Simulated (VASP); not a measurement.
# BeB15N15 (a cell with a defect) in VASP: electric field gradients with HSE06

Aim: the electric field gradients of BeB15N15 (a cell with a defect) with HSE06.

Everything below comes from runs of VASP 6.6.1. Logs are shortened: lines on timing, memory, paths and dates and some standing lists are left out, and cuts for length are marked.

## (1) The cell of the first run

The cell holds a defect, 31 atoms: a = 6.277 Å, b = 6.277 Å, c = 6.277 Å, α = 109.47°, β = 109.47°, γ = 109.47°.

## (2) Electric field gradients, HSE06, collinear spin

POSCAR

```
BeB15N15
1.0
   -3.6241103844      3.6241103844     -3.6241103844
    3.6241103844      3.6241103844      3.6241103844
    3.6241103844     -3.6241103844     -3.6241103844
B Be N
15 1 15
Direct
    0.0105953172      0.0111700401     -0.0040253524
    0.0031964925      0.2515293711      0.7519106421
    0.0041092326      0.5015520230      0.5011956115
   -0.0119175819      0.7513894099      0.2553051946
    0.2511372520      0.0035594154      0.7519386192
    0.2484464145      0.5046573863      0.2529927827
    0.2502724831      0.7537542177      0.0022272283
    0.5012274536      0.0044849500      0.5011622642
    0.5043057190      0.2488283337      0.2529981678
    0.4954221248      0.4957929151     -0.0028694667
    0.4997847048      0.7502102081      0.7495501558
    0.7513858830     -0.0115237188      0.2550839104
    0.7533533795      0.2506233610      0.0021992037
    0.7498859044      0.5001877360      0.7496009377
    0.7509442058      0.7512947636      0.5044514936
    0.2294886500      0.2298794445      0.4736230371
    0.0013707375      0.2561353755     -0.0004604050
    0.0033353454      0.5031720205      0.7523146534
   -0.0018500923      0.7502525284      0.5036559843
    0.2556883805      0.0017594882     -0.0003664205
    0.2466512118      0.2470139788      0.7565074214
    0.2488752280      0.5114334151      0.4985473036
    0.2467623722      0.7586337343      0.2511464392
    0.5027954160      0.0036709608      0.7523001037
    0.5110517598      0.2492464748      0.4985400791
    0.5015038854      0.5018681690      0.2530452302
    0.5015138327      0.7491248558      0.0017398728
    0.7500099621     -0.0014884633      0.5035668390
    0.7582797624      0.2471386809      0.2511203812
    0.7487509473      0.5018025627      0.0017547826
    0.7525704068      0.7529570503      0.7546143705
```

INCAR.step1

```
SYSTEM = BeB15N15
PREC = Accurate ; ENCUT = 520
ISMEAR = -1 ; SIGMA = 0.01
LREAL = Auto ; LASPH = .True.
NELM = 150 ; ALGO = Normal
ISIF = 2 ; LWAVE = .True.
LCHARG = .False. ; ISPIN = 2
MAGMOM = 0.21 0.01 0 0.04 0.01 0 0 0 0 0 0 0.04 0 0 0.01 0 0.01 0.01 0.02 0.01 0.01 0 0 0.01 0 0 0 0.02 0 0 0 ; LORBIT = 11
NUPDOWN = 1.0 ; GGA = PE
EDIFF = 1E-5 ; NELECT = 123.0
NBANDS = 86
```

INCAR.step2

```
SYSTEM = BeB15N15
PREC = Accurate ; ENCUT = 520
EDIFF = 1E-8 ; ISMEAR = -1
SIGMA = 0.01 ; LREAL = Auto
LASPH = .True. ; NELM = 150
ALGO = Normal ; ISIF = 2
LWAVE = .False. ; LCHARG = .False.
ISPIN = 2 ; MAGMOM = 0.21 0.01 0 0.04 0.01 0 0 0 0 0 0 0.04 0 0 0.01 0 0.01 0.01 0.02 0.01 0.01 0 0 0.01 0 0 0 0.02 0 0 0
LORBIT = 11 ; NUPDOWN = 1.0
GGA = PE ; LHFCALC = .True.
HFSCREEN = 0.2079 ; PRECFOCK = Fast
LEFG = .True. ; ISTART = 1
NELECT = 123.0 ; NBANDS = 86
```

KPOINTS

```
Automatic mesh
0
Gamma
  1 1 1
  0.25 0.25 0.25
```

Potentials or basis: VASP PAW PBE potentials, release 64 (B, Be, N).

The run is started by

```bash
cat potpaw_PBE.64/B/POTCAR potpaw_PBE.64/Be/POTCAR potpaw_PBE.64/N/POTCAR > POTCAR
cp INCAR.step1 INCAR
mpirun -np 1 vasp_std > vasp.out
cp INCAR.step2 INCAR
mpirun -np 1 vasp_std > vasp.out
```

OUTCAR:

```text
SYSTEM = BeB15N15
   PREC = Accurate
   ENCUT = 520
   EDIFF = 1E-8
   ISMEAR = -1
   LREAL = Auto
   LASPH = .True.
   NELM = 150
   ISIF = 2
   ISPIN = 2
   LORBIT = 11
   NUPDOWN = 1.0
   GGA = PE
   LHFCALC = .True.
   HFSCREEN = 0.2079
   PRECFOCK = Fast
   ISTART = 1
   NELECT = 123.0

 ion  position               nearest neighbor table
   1  0.011  0.011  0.996-  17 1.55  20 1.55  31 1.59
   2  0.003  0.252  0.752-  21 1.53  17 1.55  18 1.58  28 1.58
   3  0.004  0.502  0.501-  22 1.52  19 1.57  29 1.57  18 1.57
   4  0.988  0.751  0.255-  19 1.54  30 1.56  23 1.62
   5  0.251  0.004  0.752-  21 1.53  20 1.55  24 1.58  19 1.58
   6  0.248  0.505  0.253-  22 1.53  17 1.57  26 1.59  23 1.60
   7  0.250  0.754  0.002-  20 1.55  23 1.56  18 1.56  27 1.59
   8  0.501  0.004  0.501-  25 1.52  28 1.57  23 1.57  24 1.57
   9  0.504  0.249  0.253-  25 1.53  20 1.57  26 1.59  29 1.60
  10  0.495  0.496  0.997-  21 1.55  27 1.57  30 1.57  26 1.58
  11  0.500  0.750  0.750-  22 1.55  31 1.57  24 1.58  27 1.58
  12  0.751  0.988  0.255-  28 1.54  27 1.56  29 1.62
  13  0.753  0.251  0.002-  17 1.55  29 1.56  24 1.56  30 1.59
  14  0.750  0.500  0.750-  25 1.55  31 1.57  18 1.58  30 1.58
  15  0.751  0.751  0.504-  19 1.56  28 1.56  31 1.56  26 1.57
  16  0.229  0.230  0.474-  22 1.68  25 1.68  21 1.71
  17  0.001  0.256  1.000-   2 1.55   1 1.55  13 1.55   6 1.57
  18  0.003  0.503  0.752-   7 1.56   3 1.57   2 1.58  14 1.58
  19  0.998  0.750  0.504-   4 1.54  15 1.56   3 1.57   5 1.58
  20  0.256  0.002  1.000-   5 1.55   7 1.55   1 1.55   9 1.57
  21  0.247  0.247  0.757-   5 1.53   2 1.53  10 1.55  16 1.71
  22  0.249  0.511  0.499-   3 1.52   6 1.53  11 1.55  16 1.68
  23  0.247  0.759  0.251-   7 1.56   8 1.57   6 1.60   4 1.62
  24  0.503  0.004  0.752-  13 1.56   8 1.57   5 1.58  11 1.58
  25  0.511  0.249  0.499-   8 1.52   9 1.53  14 1.55  16 1.68
  26  0.502  0.502  0.253-  15 1.57  10 1.58   9 1.59   6 1.59
  27  0.502  0.749  0.002-  12 1.56  10 1.57  11 1.58   7 1.59
  28  0.750  0.999  0.504-  12 1.54  15 1.56   8 1.57   2 1.58
  29  0.758  0.247  0.251-  13 1.56   3 1.57   9 1.60  12 1.62
  30  0.749  0.502  0.002-   4 1.56  10 1.57  14 1.58  13 1.59
  31  0.753  0.753  0.755-  15 1.56  11 1.57  14 1.57   1 1.59

  LATTYP: Found a body centered cubic cell.
 ALAT       =     7.2482207688

  Lattice vectors:

 A1 = (  -3.6241103844,   3.6241103844,  -3.6241103844)
 A2 = (   3.6241103844,   3.6241103844,   3.6241103844)
 A3 = (   3.6241103844,  -3.6241103844,  -3.6241103844)

Analysis of symmetry for initial positions (statically):
=====================================================================
 Subroutine PRICEL returns:
 Original cell was already a primitive cell.

 Routine SETGRP: Setting up the symmetry group for a
 body centered cubic supercell.

 Subroutine GETGRP returns: Found  1 space group operations
 (whereof  1 operations were pure point group operations)
 out of a pool of 48 trial point group operations.

The static configuration has the point symmetry C_1 .

Analysis of symmetry for dynamics (positions and initial velocities):
=====================================================================
 Subroutine PRICEL returns:
 Original cell was already a primitive cell.

 Routine SETGRP: Setting up the symmetry group for a
 body centered cubic supercell.

 Subroutine GETGRP returns: Found  1 space group operations
 (whereof  1 operations were pure point group operations)
 out of a pool of 48 trial point group operations.

The dynamic configuration has the point symmetry C_1 .

Analysis of structural, dynamic, and magnetic symmetry:
=====================================================================
 Subroutine PRICEL returns:
 Original cell was already a primitive cell.

 Routine SETGRP: Setting up the symmetry group for a
 body centered cubic supercell.

 Subroutine GETGRP returns: Found  1 space group operations
 (whereof  1 operations were pure point group operations)
 out of a pool of 48 trial point group operations.

The overall configuration has the point symmetry C_1 .

 Subroutine INISYM returns: Found  1 space group operations
 (whereof  1 operations are pure point group operations),
 and found     1 'primitive' translations

----------------------------------------------------------------------------------------

[... 177 lines left out ...]
  ---------------------------------------------------
  free energy    TOTEN  =      -294.95428766 eV

  energy without entropy =     -294.95428766  energy(sigma->0) =     -294.95428766

 E-fermi :   6.2113     XC(G=0): -10.3328

 val. band max:       10.1187982152   @ k =   0.2500   0.2500   0.2500
 cond. band min:      12.2515185963   @ k =   0.2500   0.2500   0.2500
 fundamental gap:      2.1327203811
 Fermi energy:        10.4064587412

 spin component 1

 k-point     1 :       0.2500    0.2500    0.2500
  band No.  band energies     occupation
      1     -14.4546      1.00000
      2     -14.4274      1.00000
      3     -14.2894      1.00000
      4     -13.5764      1.00000
      5     -11.1902      1.00000
      6     -11.1316      1.00000
[... 65 lines left out ...]
     72      15.6133      0.00000
     73      15.6860      0.00000
 Fermi energy:         6.2112959573

 spin component 2

 k-point     1 :       0.2500    0.2500    0.2500
  band No.  band energies     occupation
      1     -14.4108      1.00000
      2     -14.4065      1.00000
      3     -14.2659      1.00000
      4     -13.5341      1.00000
      5     -11.1448      1.00000
      6     -11.0976      1.00000
[... 65 lines left out ...]
     72      15.7364      0.00000
     73      15.8181      0.00000
 [bands above 73 left out]

------------------------ aborting loop because EDIFF is reached ----------------------------------------

  FORCE on cell =-STRESS in cart. coord.  units (eV):
  Direction    XX          YY          ZZ          XY          YZ          ZX
  --------------------------------------------------------------------------------------
  -------------------------------------------------------------------------------------
  Total       -0.0551772      9.4145737      0.0057590     -6.1423533      6.2809120     -1.2566637
  in kB       -0.4643078     79.2222184      0.0484608    -51.6869769     52.8529279    -10.5746353
  external PRESSURE =      26.2687904 kB  Pullay stress =       0.0000000 kB

 VOLUME and BASIS-vectors are now :
 -----------------------------------------------------------------------------
  energy-cutoff  :      520.00
  volume of cell :      190.40
      direct lattice vectors                 reciprocal lattice vectors
    -3.624110384  3.624110384 -3.624110384     0.000000000  0.137964893 -0.137964893
     3.624110384  3.624110384  3.624110384     0.137964893  0.137964893  0.000000000
     3.624110384 -3.624110384 -3.624110384     0.137964893  0.000000000 -0.137964893

 POSITION                                       TOTAL-FORCE (eV/Angst)
 -----------------------------------------------------------------------------------
      3.61160     -3.53064     -3.60744        -0.076515      0.079431      0.064013
      3.62499     -1.80185     -1.82502         0.028914      0.010189      0.004713
      3.61918      0.01618     -0.01360         0.036413      0.011684     -0.000135
      0.06745      5.37878     -1.78306        -0.020960     -0.078791     -0.027958
      1.82786     -1.80206     -3.62236        -0.004868      0.008304     -0.033000
      1.84541      1.81246      0.01166         0.001280      0.027707      0.007264
[... 23 lines left out ...]
     -0.88861      4.52578     -0.90133        -0.015194     -0.027712     -0.008780
      2.73621      2.72139     -2.73340        -0.048467      0.015121      0.051027
 -----------------------------------------------------------------------------------
    total drift:                               -0.008526      0.000641      0.004576

  FREE ENERGIE OF THE ION-ELECTRON SYSTEM (eV)
  ---------------------------------------------------
  free  energy   TOTEN  =      -294.9542876550 eV

  energy  without entropy=     -294.9542876550  energy(sigma->0) =     -294.95428766

 Electric field gradients (V/A^2)
---------------------------------------------------------------------
 ion       V_xx      V_yy      V_zz      V_xy      V_xz      V_yz
---------------------------------------------------------------------
   1      -1.709     3.369    -1.660     5.451     5.172    -5.510
   2      -1.234     1.223     0.012     3.427    -2.049     2.143
   3      -0.693    -0.820     1.513     2.492    -1.631     3.047
   4      -2.749     3.085    -0.336     1.745     4.848     1.598
   5       0.007     1.217    -1.224    -2.155    -2.066    -3.433
   6      -0.933     0.473     0.460     3.002     4.545    -1.156
[... 23 lines left out ...]
  30       2.702    -0.318    -2.384     5.554    -1.612     1.899
  31       0.274    -0.520     0.246     1.937    -2.736    -1.879
---------------------------------------------------------------------

 Electric field gradients after diagonalization (V/A^2)
 (convention: |V_zz| > |V_xx| > |V_yy|)
----------------------------------------------------------------------
 ion       V_xx      V_yy      V_zz     asymmetry (V_yy - V_xx)/ V_zz
----------------------------------------------------------------------
   1       7.542     3.487   -11.028       0.368
   2       3.761     1.502    -5.263       0.429
   3       3.610     1.372    -4.983       0.449
   4       5.616     0.939    -6.555       0.713
   5       3.765     1.517    -5.282       0.426
   6       4.716     1.513    -6.229       0.514
[... 23 lines left out ...]
  30      -6.190    -0.760     6.950       0.781
  31      -2.478    -1.981     4.459       0.112
----------------------------------------------------------------------

           NMR quadrupolar parameters

 Cq : quadrupolar parameter    Cq=e*Q*V_zz/h
 eta: asymmetry parameters     (V_yy - V_xx)/ V_zz
 Q  : nuclear electric quadrupole moment in mb (millibarn)
----------------------------------------------------------------------
 ion       Cq(MHz)       eta       Q (mb)
----------------------------------------------------------------------
   1      -0.027       0.368       1.000
   2      -0.013       0.429       1.000
   3      -0.012       0.449       1.000
   4      -0.016       0.713       1.000
   5      -0.013       0.426       1.000
   6      -0.015       0.514       1.000
[... 23 lines left out ...]
  30       0.017       0.781       1.000
  31       0.011       0.112       1.000
----------------------------------------------------------------------

 total charge

# of ion       s       p       d       tot
------------------------------------------
    1        0.668   1.317   0.000   1.984
    2        0.683   1.376   0.000   2.060
    3        0.684   1.374   0.000   2.058
    4        0.661   1.236   0.000   1.897
    5        0.683   1.376   0.000   2.059
    6        0.677   1.341   0.000   2.019
[... 23 lines left out ...]
   30        1.216   2.765   0.000   3.981
   31        1.215   2.765   0.000   3.980
--------------------------------------------------
tot         28.867  62.614   0.000  91.481

 magnetization (x)

# of ion       s       p       d       tot
------------------------------------------
    1        0.061   0.274   0.000   0.335
    2        0.002   0.009   0.000   0.011
    3        0.001   0.004   0.000   0.005
    4        0.013   0.053   0.000   0.066
    5        0.002   0.009   0.000   0.011
    6        0.001   0.002   0.000   0.003
[... 23 lines left out ...]
   30        0.000   0.000   0.000   0.000
   31       -0.001  -0.002   0.000  -0.002
--------------------------------------------------
tot          0.107   0.498   0.000   0.605
```

Wall time 7.5 min (1 thread of Intel Xeon Platinum 8488C (Sapphire Rapids), shared host); peak memory 0.54 GiB.

What came out:

```
Free energy                                           : -294.9543 eV
Largest force                                         : 0.137 eV/Å
Net moment                                            : 1.00 μB per cell
Site moments                                          : B +0.34, +0.01, +0.07, +0.00, +0.06 (each value once); Be -0.00; N +0.01, +0.02, +0.00, -0.00 (each value once) μB
Largest electric field gradient by atom               : B -11.0, -5.3, -5.0, -6.6, -6.2, +3.3, -3.6, -3.4, +3.2, +1.3 (each value once); Be +6.1; N -3.9, -2.9, -2.6, -37.0, -35.6, +14.9, -2.8, -35.5, +9.3, +7.1, -2.7, +7.0, +4.5 (each value once) V/Å²
Valence electrons inside the program's atomic spheres : B 1.98, 2.06, 1.90, 2.02, 2.04 (each value once); Be 1.31; N 4.01, 3.99, 4.02, 4.03, 3.96, 3.97, 3.98 (each value once)
```

Forces in eV/Å, atoms in the order of the input:
```
B   -0.077  0.079  0.064
B    0.029  0.010  0.005
B    0.036  0.012  0.000
B   -0.021 -0.079 -0.028
B   -0.005  0.008 -0.033
B    0.001  0.028  0.007
B   -0.014  0.000  0.005
B   -0.002  0.009 -0.037
B   -0.006  0.022  0.001
B    0.001 -0.015 -0.006
B    0.014  0.016 -0.002
B    0.043 -0.098  0.016
B   -0.006  0.005  0.018
B    0.001  0.014 -0.012
B   -0.004 -0.023  0.005
Be   0.089  0.049 -0.092
N   -0.009  0.037  0.034
N   -0.014 -0.012  0.003
N   -0.005 -0.030 -0.008
N   -0.033  0.042  0.012
N    0.059 -0.039 -0.057
N    0.023  0.031  0.049
N    0.005 -0.015  0.005
N   -0.002 -0.011  0.015
N   -0.049  0.034 -0.026
N    0.000  0.003  0.000
N    0.010 -0.024  0.017
N    0.008 -0.026  0.010
N   -0.009 -0.015 -0.007
N   -0.015 -0.028 -0.009
N   -0.048  0.015  0.051
```

Electric field gradients, principal values (V/Å²):
```
 atom   least  middle  greatest (by size)
  1 B   3.487   7.542             -11.028
  2 B   1.502   3.761              -5.263
  3 B   1.372   3.610              -4.983
  4 B   0.939   5.616              -6.555
  5 B   1.517   3.765              -5.282
  6 B   1.513   4.716              -6.229
  7 B  -1.268  -1.988               3.256
  8 B   1.375   3.626              -5.001
  9 B   1.504   4.719              -6.222
 10 B   1.683   1.943              -3.626
 11 B   1.187   2.256              -3.442
 12 B   0.823   5.736              -6.559
 13 B  -1.258  -1.970               3.229
 14 B   1.184   2.248              -3.431
 15 B  -0.281  -1.035               1.316
16 Be  -3.022  -3.045               6.067
 17 N   0.179   3.726              -3.905
 18 N   0.562   2.314              -2.876
 19 N   0.649   1.976              -2.626
 20 N   0.100   3.795              -3.895
 21 N  16.830  20.198             -37.027
 22 N  14.701  20.866             -35.568
 23 N  -7.062  -7.821              14.883
 24 N   0.538   2.293              -2.831
 25 N  14.648  20.846             -35.493
 26 N  -2.045  -7.249               9.295
 27 N  -0.874  -6.207               7.081
 28 N   0.573   2.127              -2.700
 29 N  -7.041  -7.859              14.900
 30 N  -0.760  -6.190               6.950
 31 N  -1.981  -2.478               4.459
```

Caveat: the k points lie up to 1.23 Å⁻¹ apart, too coarse for converged energies, forces and pressures; the cell carries a net charge on a neutralising background, which shifts energy and pressure; the cell is charged against a uniform background, so pressure and absolute levels hang on convention; without QUAD_EFG the Cq values of the log hold for a quadrupole moment of 1 mb, not for the nuclei; the PAW data sets were made with another functional, which shifts forces and pressure a little; the total moment is fixed, so each spin has its own Fermi level and the state may be an excited one.
